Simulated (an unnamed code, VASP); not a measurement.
**Li12Ca4Si23O56 (glassy 70SiO2-12CaO-18Li2O (mol %)): VASP beside the unnamed code**

Wanted: the spread between two codes on one cell, functional and k mesh. Of the first pair: The structure shown is the start of the unnamed-code relaxation below; VASP solves that cell, so the two are compared at the walk's first step.

Calculated with the unnamed code; plane waves, with VASP 6.6.1 beside it; revPBE.

## Step 1: The starting structure

The cell holds 95 atoms: 23 Si, 4 Ca, 12 Li and 56 O. Cell: a = 10.693 Å, b = 10.693 Å, c = 10.693 Å, α = 90.0°, β = 90.0°, γ = 90.0°. As first built, before any earlier steps moved the atoms or strained the cell (in the runner's words): 95 atoms (23 Si, 4 Ca, 12 Li, 56 O) placed at random at 2.37 g/cm^3, melted at 4000 K for 10 ps at fixed volume with the Morse and Coulomb pair potential with partial charges (Pedone, Malavasi, Menziani, Cormack and Segre, J. Phys. Chem. B 110, 11780 (2006)). Quenched from 4000 K to 300 K at 50 K/ps and fixed volume, held 10 ps at zero pressure, then minimised at fixed cell.

## Step 2: unnamed code: relaxation, revPBE

The unnamed code runs on its default PAW (the set named soft_2) files.

The two programs are compared at the cell with which this relaxation starts, whose forces are those of its first step.

input.yaml

```yaml
crystal:
  lattice:
    - [10.69286, 0.0, 0.0]
    - [0.0, 10.69286, 0.0]
    - [0.0, 0.0, 10.69286]
  atoms:
    - { symbol: Si, position: [0.44565, 0.28944, 0.756] }
    - { symbol: Si, position: [0.66676, 0.1179, 0.87568] }
    - { symbol: Si, position: [0.22607, 0.13405, 0.10337] }
    - { symbol: Si, position: [0.67836, 0.26576, 0.27635] }
    - { symbol: Si, position: [0.40871, 0.83835, 0.79551] }
    - { symbol: Si, position: [0.42092, 0.33652, 0.18759] }
    - { symbol: Si, position: [0.93858, 0.85924, 0.90096] }
    - { symbol: Si, position: [0.789, 0.60227, 0.91155] }
    - { symbol: Si, position: [0.63248, 0.25318, 0.54967] }
    - { symbol: Si, position: [0.24395, 0.03952, 0.36632] }
    - { symbol: Si, position: [0.78089, 0.9447, 0.66421] }
    - { symbol: Si, position: [0.15524, 0.30826, 0.44078] }
    - { symbol: Si, position: [0.77459, 0.53394, 0.19857] }
    - { symbol: Si, position: [0.15187, 0.70544, 0.813] }
    - { symbol: Si, position: [0.20075, 0.72453, 0.19285] }
    - { symbol: Si, position: [0.51054, 0.47812, 0.93981] }
    - { symbol: Si, position: [0.25456, 0.082, 0.80326] }
    - { symbol: Si, position: [0.45047, 0.74341, 0.03955] }
    - { symbol: Si, position: [0.63738, 0.70173, 0.66789] }
    - { symbol: Si, position: [0.3733, 0.79762, 0.42811] }
    - { symbol: Si, position: [0.05939, 0.46733, 0.207] }
    - { symbol: Si, position: [0.04024, 0.44914, 0.91135] }
    - { symbol: Si, position: [0.62829, 0.76641, 0.28266] }
    - { symbol: Ca, position: [0.05436, 0.91173, 0.5899] }
    - { symbol: Ca, position: [0.94248, 0.97307, 0.23935] }
    - { symbol: Ca, position: [0.94342, 0.19472, 0.70686] }
    - { symbol: Ca, position: [0.42176, 0.49493, 0.50542] }
    - { symbol: Li, position: [0.18819, 0.59908, 0.5631] }
    - { symbol: Li, position: [0.74127, 0.9463, 0.10099] }
    - { symbol: Li, position: [0.71785, 0.01505, 0.40258] }
[... 59 atom lines left out ...]
    - { symbol: O, position: [0.51928, 0.78953, 0.38517] }
    - { symbol: O, position: [0.7579, 0.58825, 0.06229] }
    - { symbol: O, position: [0.63552, 0.05299, 0.0021] }
    - { symbol: O, position: [0.7067, 0.64654, 0.79204] }
    - { symbol: O, position: [0.21992, 0.41035, 0.52934] }
    - { symbol: O, position: [0.06983, 0.3328, 0.83055] }
kpoints:
  mp_grid: { grid: [1, 1, 1] }
hamiltonian:
  xc: revpbe
scf:
  occupations: { method: fixed }
output:
  forces: true
relax:
  f_tol: 0.05
  max_steps: 150
  cell: {}
```

Run with:

```sh
$ dft run input.yaml --threads 4 --pin off --max-ram 8192MiB --backend cpu --events-out ev --progress --plain --runs-dir out
```

Numbers of over 12 decimals in the logs are rounded to 6 here.

Log:

```text
Engine: dft, x86_64-unknown-linux-gnu
Pseudopotentials: kind: paw
Pseudopotential: Si, paw, valence charge 4, recommended cutoff 420 eV (normal), Si.paw
Pseudopotential: Ca, paw, valence charge 10, recommended cutoff 420 eV (normal), Ca.paw
Pseudopotential: Li, paw, valence charge 3, recommended cutoff 420 eV (normal), Li.paw
Pseudopotential: O, paw, valence charge 6, recommended cutoff 420 eV (normal), O.paw
Functional definition: revPBE
  parameter kappa = 1.245
  parameter beta = 0.066725
  exchange = pbe_x(kappa = kappa, mu = beta*pi^2/3)
  correlation = pbe_c(beta = beta)
Crystal: 95 atoms, lattice volume = 1222.592 Å³
Basis set: ecut = 420 eV, 23847 PW (Γ), exchange–correlation on 144×144×144 points (8 copies of the dense FFT grid, shifted against one another)
Bands: 347, of which v1, the nominal top of the filled ones, is band 252 counted from 1 (251 counted from 0)
Symmetry: 1 space group operations
Space group: P1 (ITA 1), of the structure as read, at distance tolerance 1.1e-4 Å
k-points: 1
Non-local potential: Si, projectors of the file, l = 0: 2, l = 1: 2, l = 2: 2
Non-local potential: Ca, projectors of the file, l = 0: 3, l = 1: 2, l = 2: 2
Non-local potential: Li, projectors of the file, l = 0: 3, l = 1: 2, l = 2: 1
Non-local potential: O, projectors of the file, l = 0: 2, l = 1: 2, l = 2: 1
PAW form: soft (Blöchl's): semilocal exchange-correlation on the pseudo side does not see the compensation charge
PAW frozen core: Si, regenerated for the run's functional, and the local potential with it (the file was generated under x = pbe(κ = 0.804, μ = 0.219515), c = pbe(β = 0.066725))
PAW frozen core: Ca, regenerated for the run's functional, and the local potential with it (the file was generated under x = pbe(κ = 0.804, μ = 0.219515), c = pbe(β = 0.066725))
PAW frozen core: O, regenerated for the run's functional, and the local potential with it (the file was generated under x = pbe(κ = 0.804, μ = 0.219515), c = pbe(β = 0.066725))
PAW one-centre angular grid: Si, 110 points (default); XC on 64 Gauss nodes
PAW one-centre angular grid: Ca, 110 points (default); XC on 64 Gauss nodes
PAW one-centre angular grid: Li, 110 points (default); XC on 64 Gauss nodes
PAW one-centre angular grid: O, 110 points (default); XC on 64 Gauss nodes
Initial density: superposition of atomic densities (neutral atoms: chi_scale 0, normalization atom), corrected by the library's trained network
Initial wavefunctions: pseudopotential atomic-orbital guess
Functional: x = revpbe(κ = 1.245, μ = 0.219515), c = pbe(β = 0.066725)
SCF iter   1: F=—  HF=-56370.524640 eV  |F-HF|=—  |Δ(HF+E_count)|=         —  Δρ=3.43e-3  dr2=1.54e-1  ethr=1.77e-3  ⟨swp⟩=6.0  Hψ=1572  notcnv=0  defer=91
preconditioner: auto → Resta (q_TF=auto, 2.354 Å⁻¹)  ε∞=3.0  [insulator: Δε(μ)=3.954 eV  Ē_g=16.507 eV  n_scr=256 (ndim 8)  ℏωp=23.1 eV  f_vac=0.147  ε∞_Penn≈3.0]
SCF iter   2: F=—  HF=-56370.515392 eV  |F-HF|=—  |Δ(HF+E_count)|=   9.25e-3  Δρ=1.78e-3  dr2=2.48e-2  ethr=3.06e-5  ⟨swp⟩=4.0  Hψ=544  notcnv=0  defer=93
SCF iter   3: F=—  HF=-56370.521632 eV  |F-HF|=—  |Δ(HF+E_count)|=   6.24e-3  Δρ=6.89e-4  dr2=7.10e-3  ethr=4.93e-6  ⟨swp⟩=3.0  Hψ=447  notcnv=0  defer=74
automatic band count: iteration 3 solves 328 bands in place of 347: the levels show a gap, and the empty bands left out lie too high to hold charge; the band table lists the bands solved (type scf.n_extra_bands for more)
SCF iter   4: F=—  HF=-56370.523409 eV  |F-HF|=—  |Δ(HF+E_count)|=   1.78e-3  Δρ=2.11e-4  dr2=5.54e-4  ethr=1.41e-6  ⟨swp⟩=3.0  Hψ=447  notcnv=0  defer=74
SCF iter   5: F=—  HF=-56370.523692 eV  |F-HF|=—  |Δ(HF+E_count)|=   2.83e-4  Δρ=9.88e-5  dr2=1.14e-4  ethr=1.10e-7  ⟨swp⟩=2.0  Hψ=456  notcnv=0  defer=74
SCF iter   6: F=—  HF=-56370.523799 eV  |F-HF|=—  |Δ(HF+E_count)|=   1.07e-4  Δρ=2.66e-5  dr2=8.82e-6  ethr=2.26e-8  ⟨swp⟩=2.0  Hψ=445  notcnv=0  defer=74
SCF iter   7: F=—  HF=-56370.524616 eV  |F-HF|=—  |Δ(HF+E_count)|=   8.16e-4  Δρ=1.58e-5  dr2=2.31e-6  ethr=1.75e-9  ⟨swp⟩=2.0  Hψ=580  notcnv=0  defer=74
SCF iter   8: F=—  HF=-56370.524617 eV  |F-HF|=—  |Δ(HF+E_count)|=   1.70e-6  Δρ=5.64e-6  dr2=3.04e-7  ethr=4.58e-10  ⟨swp⟩=3.0  Hψ=462  notcnv=0  defer=74
SCF iter   9: F=-56370.524618 eV  HF=-56370.524618 eV  |F-HF|=2.13e-8  |Δ(HF+E_count)|=   5.31e-7  Δρ=2.14e-6  dr2=4.90e-8  ethr=1.98e-11  ⟨swp⟩=5.0  Hψ=1007  notcnv=0
SCF 1 converged in 9 iterations: F = -56370.524618 eV  dr2 = 4.90e-8
  greatest PAW one-centre occupation: 1.000 electrons in one spin orbital (limit 2), on the Li atom at site 35 (counted from 0), in its partial waves of l = 0
[...]
atom  90  O      0.00502196    -0.00186128    -0.00805469
  atom  91  O     -0.00292019    -0.00527075    -0.00162982
  atom  92  O      0.00508347     0.00222565    -0.00467421
  atom  93  O      0.00796636    -0.00469934    -0.01390048
  atom  94  O     -0.00155057    -0.00440074     0.00034259
  atom  95  O     -0.00363206     0.00118476     0.00473546
  max |Σ_I F_I| component: 2.82e-5 eV/Å
--- Stress (GPa, compression-positive) ---
        0.029405      -0.000409      -0.001079
       -0.000412       0.023476       0.002083
       -0.001077       0.002084       0.016559
  P = ⅓ Tr σ = 0.0231 GPa (0.231 kbar)
--- Relaxed structure (22 steps of the walk, 21 accepted, 2 SCFs on fresh bases) ---
  F+E_penalty+E_count = -56376.15619422 eV   max|allowed force component| = 2.319e-2 eV/Å   (the final SCF, on the basis selected at the relaxed cell)
  cell:  # Å, volume = 1253.5331 Å³
    - [10.883733, 0.018487, -0.099792]
    - [0.018487, 10.712099, -0.015812]
    - [-0.099792, -0.015812, 10.752823]
  atoms:
    - { symbol: Si, position: [0.456872, 0.278532, 0.757517] }
    - { symbol: Si, position: [0.677493, 0.108724, 0.879198] }
    - { symbol: Si, position: [0.231030, 0.139453, 0.111644] }
    - { symbol: Si, position: [0.678245, 0.270954, 0.292362] }
    - { symbol: Si, position: [0.396728, 0.831568, 0.800846] }
    - { symbol: Si, position: [0.435882, 0.336382, 0.185074] }
    - { symbol: Si, position: [0.935868, 0.842228, 0.905845] }
    - { symbol: Si, position: [0.777672, 0.593036, 0.916318] }
    - { symbol: Si, position: [0.638809, 0.245436, 0.554080] }
    - { symbol: Si, position: [0.239640, 0.046048, 0.372967] }
    - { symbol: Si, position: [0.789274, 0.940362, 0.667615] }
    - { symbol: Si, position: [0.142585, 0.312490, 0.450476] }
    - { symbol: Si, position: [0.770784, 0.536971, 0.205113] }
    - { symbol: Si, position: [0.141152, 0.703409, 0.794311] }
    - { symbol: Si, position: [0.201480, 0.725250, 0.189846] }
    - { symbol: Si, position: [0.518456, 0.470911, 0.932089] }
    - { symbol: Si, position: [0.258600, 0.083967, 0.814192] }
    - { symbol: Si, position: [0.434481, 0.722930, 0.042302] }
    - { symbol: Si, position: [0.631828, 0.710338, 0.674858] }
    - { symbol: Si, position: [0.374868, 0.802579, 0.414320] }
    - { symbol: Si, position: [0.051881, 0.481907, 0.218251] }
    - { symbol: Si, position: [0.031116, 0.456256, 0.914076] }
    - { symbol: Si, position: [0.623370, 0.766189, 0.277313] }
    - { symbol: Ca, position: [0.065199, 0.922159, 0.600926] }
    - { symbol: Ca, position: [0.970339, 0.962461, 0.228439] }
    - { symbol: Ca, position: [0.951590, 0.203880, 0.710446] }
    - { symbol: Ca, position: [0.420354, 0.492781, 0.487657] }
    - { symbol: Li, position: [0.179957, 0.612103, 0.538341] }
    - { symbol: Li, position: [0.733023, 0.920308, 0.080447] }
    - { symbol: Li, position: [0.692009, 0.017410, 0.375925] }
    - { symbol: Li, position: [0.889021, 0.169683, 0.453316] }
    - { symbol: Li, position: [0.128984, 0.932315, 0.020008] }
    - { symbol: Li, position: [0.190783, 0.365525, 0.714298] }
    - { symbol: Li, position: [0.708009, 0.325706, 0.024390] }
    - { symbol: Li, position: [0.700824, 0.524113, 0.470653] }
    - { symbol: Li, position: [0.941004, 0.133862, -0.00222475] }
    - { symbol: Li, position: [0.483778, 0.00804589, 0.565967] }
    - { symbol: Li, position: [0.469729, 0.014798, 0.021000] }
    - { symbol: Li, position: [0.759446, 0.358476, 0.795118] }
    - { symbol: O, position: [0.911045, 0.949777, 0.00932674] }
    - { symbol: O, position: [0.483274, 0.615071, 0.950773] }
    - { symbol: O, position: [0.026394, 0.256976, 0.524709] }
    - { symbol: O, position: [0.334388, 0.693395, 0.505275] }
    - { symbol: O, position: [0.090488, 0.367252, 0.311249] }
    - { symbol: O, position: [0.431614, 0.417323, 0.816663] }
    - { symbol: O, position: [0.084330, 0.122298, 0.106055] }
    - { symbol: O, position: [0.285700, 0.047118, 0.224926] }
    - { symbol: O, position: [0.046195, 0.445376, 0.068729] }
    - { symbol: O, position: [0.351207, 0.972816, 0.757781] }
    - { symbol: O, position: [0.416029, 0.438980, 0.288845] }
    - { symbol: O, position: [0.688660, 0.622553, 0.304740] }
    - { symbol: O, position: [0.601184, 0.594543, 0.585278] }
    - { symbol: O, position: [0.087294, 0.818082, 0.885100] }
    - { symbol: O, position: [0.095974, 0.822096, 0.151631] }
    - { symbol: O, position: [0.663871, 0.458783, 0.898477] }
    - { symbol: O, position: [0.609104, 0.106104, 0.506762] }
    - { symbol: O, position: [0.120249, 0.568220, 0.861328] }
    - { symbol: O, position: [0.433359, 0.848701, 0.951222] }
    - { symbol: O, position: [0.913385, 0.536644, 0.255684] }
    - { symbol: O, position: [0.719329, 0.818239, 0.606329] }
    - { symbol: O, position: [0.290701, 0.726776, 0.792423] }
    - { symbol: O, position: [0.299374, 0.791111, 0.284577] }
    - { symbol: O, position: [0.779215, 0.161065, 0.304839] }
[...]
- { symbol: O, position: [0.883390, 0.483944, 0.877658] }
    - { symbol: O, position: [0.554125, 0.198596, 0.839924] }
    - { symbol: O, position: [0.526483, 0.801935, 0.389191] }
    - { symbol: O, position: [0.742694, 0.593067, 0.069336] }
    - { symbol: O, position: [0.634751, 0.032290, -0.00177903] }
    - { symbol: O, position: [0.700649, 0.670537, 0.805898] }
    - { symbol: O, position: [0.215638, 0.420427, 0.533227] }
    - { symbol: O, position: [0.066365, 0.331507, 0.838708] }
```

Elapsed: 2.4 min, on 4 threads of Intel Xeon Platinum 8375C at 2.90GHz (Ice Lake), shared host; peak memory 1.5 GiB.

Reading the cycles: dr2 is the Hartree energy of the density residual (eV), the measure of convergence; HF is the Harris–Foulkes estimate of the energy, which meets the free energy F at convergence.

## Step 3: VASP: single point, revPBE, start cell, pair 1

The same cell, functional and mesh now go to VASP, with its own data sets.

Lines of VASP's logs that name or quote its potential files are left out.

INCAR

```
SYSTEM = Li12Ca4Si23O56
PREC = Accurate
ENCUT = 650
EDIFF = 1E-06
NELM = 120
ISMEAR = 0
SIGMA = 0.01
LREAL = Auto
ALGO = Normal
GGA = RE
NBANDS = 320
LORBIT = 11
LWAVE = .FALSE.
LCHARG = .FALSE.
ISIF = 2
LASPH = .TRUE.
GGA_COMPAT = .FALSE.
EFERMI = MIDGAP
NCORE = 2
```

POSCAR

```
Li12Ca4Si23O56
1.0
   10.6928600000      0.0000000000      0.0000000000
    0.0000000000     10.6928600000      0.0000000000
    0.0000000000      0.0000000000     10.6928600000
Si Ca Li O
23 4 12 56
Direct
    0.4456525195      0.2894361284      0.7559997980
    0.6667626809      0.1179011041      0.8756777887
    0.2260667399      0.1340520684      0.1033680419
    0.6783592042      0.2657567760      0.2763526316
    0.4087119816      0.8383538174      0.7955121455
    0.4209163872      0.3365236242      0.1875924682
    0.9385795755      0.8592369114      0.9009563391
    0.7890031292      0.6022710482      0.9115521946
    0.6324781209      0.2531782891      0.5496658518
    0.2439478306      0.0395216995      0.3663192074
    0.7808855629      0.9446958064      0.6642095754
    0.1552437795      0.3082617747      0.4407801093
    0.7745916434      0.5339357291      0.1985717572
    0.1518676949      0.7054426973      0.8130004508
    0.2007507814      0.7245302005      0.1928483119
    0.5105369377      0.4781227847      0.9398140441
    0.2545623902      0.0819986421      0.8032556304
    0.4504688175      0.7434119590      0.0395497556
    0.6373785872      0.7017299394      0.6678942771
    0.3732958254      0.7976163533      0.4281081020
    0.0593854217      0.4673305365      0.2069979407
    0.0402418062      0.4491408286      0.9113464499
    0.6282884093      0.7664086129      0.2826559031
    0.0543633789      0.9117298833      0.5898983060
    0.9424793741      0.9730698803      0.2393466294
    0.9434239296      0.1947187188      0.7068642066
    0.4217580703      0.4949283915      0.5054213746
    0.1881909985      0.5990820043      0.5630953739
    0.7412703430      0.9463043564      0.1009926250
    0.7178528476      0.0150474242      0.4025770467
[... 59 atom lines left out ...]
    0.5192810904      0.7895268431      0.3851729098
    0.7578982611      0.5882523478      0.0622939045
    0.6355175323      0.0529886298      0.0021042079
    0.7066958700      0.6465435814      0.7920425405
    0.2199224529      0.4103485877      0.5293438799
    0.0698316447      0.3328015143      0.8305542203
```

KPOINTS

```
Automatic mesh
0
Gamma
1 1 1
0 0 0
```

The projector-augmented-wave data sets are Si, Ca_sv, Li_sv and O (PBE family, release 64).

Run with:

```sh
$ mpirun -np 8 vasp_gam
```

Log:

```text
[banner, memory and clock lines left out]
running    8 mpi-ranks, on    1 nodes
[...]
|                                                                             |
|               ----> ADVICE to this user running VASP <----                  |
|                                                                             |
|     You enforced a specific xc type in the INCAR file but a different       |
|     [... a line on the potential file left out ...]
|     I HOPE YOU KNOW WHAT YOU ARE DOING!                                     |
|                                                                             |

 LDA part: xc-table for (Slater+PW92), standard interpolation
 POSCAR, INCAR and KPOINTS ok, starting setup
[...]
entering main loop
       N       E                     dE             d eps       ncg     rms          rms(c)
DAV:   1     0.635519184327E+04    0.63552E+04   -0.32505E+05   640   0.193E+03
DAV:   2    -0.699907147041E+02   -0.64252E+04   -0.61147E+04   792   0.476E+02
DAV:   3    -0.708924630399E+03   -0.63893E+03   -0.63436E+03   752   0.163E+02
DAV:   4    -0.745690436440E+03   -0.36766E+02   -0.36566E+02   952   0.320E+01
[...]
DAV:  18    -0.653796126386E+03   -0.20556E-05   -0.42998E-05   776   0.149E-02    0.138E-02
DAV:  19    -0.653796129083E+03   -0.26972E-05   -0.93801E-06   696   0.957E-03    0.673E-03
DAV:  20    -0.653796129445E+03   -0.36143E-06   -0.57534E-06   720   0.615E-03
   1 F= -.65379613E+03 E0= -.65379613E+03  d E =0.000000E+00
```

Parts of OUTCAR (step 3):

```text
  Total       56.2952935     48.5098897     46.9470974     12.5385905      0.9919033     -2.2062741
  in kB       73.7736087     63.5710270     61.5230258     16.4315169      1.2998651     -2.8912684
  external PRESSURE =      66.2892205 kB  Pullay stress =       0.0000000 kB

  FREE ENERGIE OF THE ION-ELECTRON SYSTEM (eV)
  ---------------------------------------------------
  free  energy   TOTEN  =      -653.7961294447 eV

  energy  without entropy=     -653.7961294447  energy(sigma->0) =     -653.79612944

[... 3 further parts left out ...]
[key lines of the parts left out:]
E-fermi :   4.1236
```

The run ends at a pressure of 6.63 GPa, with forces up to 3.3 eV/Å.

## Step 4: Comparison

Known differences besides the potentials themselves: fixed occupations in the unnamed code, narrow Gaussian smearing in VASP; the cutoff is 420 eV in the unnamed code and 650 eV in VASP (PREC = Accurate, projectors in real space); the unnamed code makes its cores anew for this functional, VASP keeps those of its PBE data sets. Total energies have different zeros and are not compared.

Forces on 10 of the 95 atoms, those with the largest forces and the largest differences (eV/Å; atoms numbered as in POSCAR):

```
atom         unnamed x, y, z            VASP x, y, z
 Si1    2.697, -1.417, 1.319    2.655, -1.423, 1.303
 Si6   1.093, -0.198, -0.117   1.087, -0.244, -0.192
 Si9   -0.198, -1.621, 0.014  -0.234, -1.549, -0.001
Si14    -1.831, 0.407, 0.032    -1.776, 0.393, 0.093
 O40     0.064, 1.928, 2.403     0.061, 1.948, 2.402
 O46  -3.183, -0.387, -0.101  -3.220, -0.387, -0.107
 O63   1.893, -2.365, -0.098   1.902, -2.384, -0.088
 O64     2.524, 0.865, 1.442     2.526, 0.875, 1.458
 O83   -2.962, -1.054, 0.509   -2.973, -1.060, 0.503
 O92   -0.722, -1.454, 2.303   -0.731, -1.468, 2.327
```

The forces differ by 21 meV/Å r.m.s., which is 2.1 % of the r.m.s. force of 1.003 eV/Å (both taken over all components).

## Step 5: unnamed code: relaxation, revPBE

This run makes the geometry at which the two programs are then compared. The cell compared in this pair holds 1253.53 Å³, against 1222.59 Å³ for the pair before.

The structure compared here is the end of the unnamed-code relaxation.

This is the run of step 2 again, met here at its other cell.

[end of part 1 of 2]

[Lines on the potential files, build, host, timing and source positions are cut from VASP's logs without a mark.]

[Logs are printed without paths, hosts, clocks, repeated set-up lines and the standing remarks that a program may print on its own settings, such as how far it seeks lower states.]

[Hosts, paths, dates, database ids (printed as entryN), source tags and the programs' standing remarks are cut or masked in the printed files.]

[VASP runs that did not converge can be left out without a line of their own.]
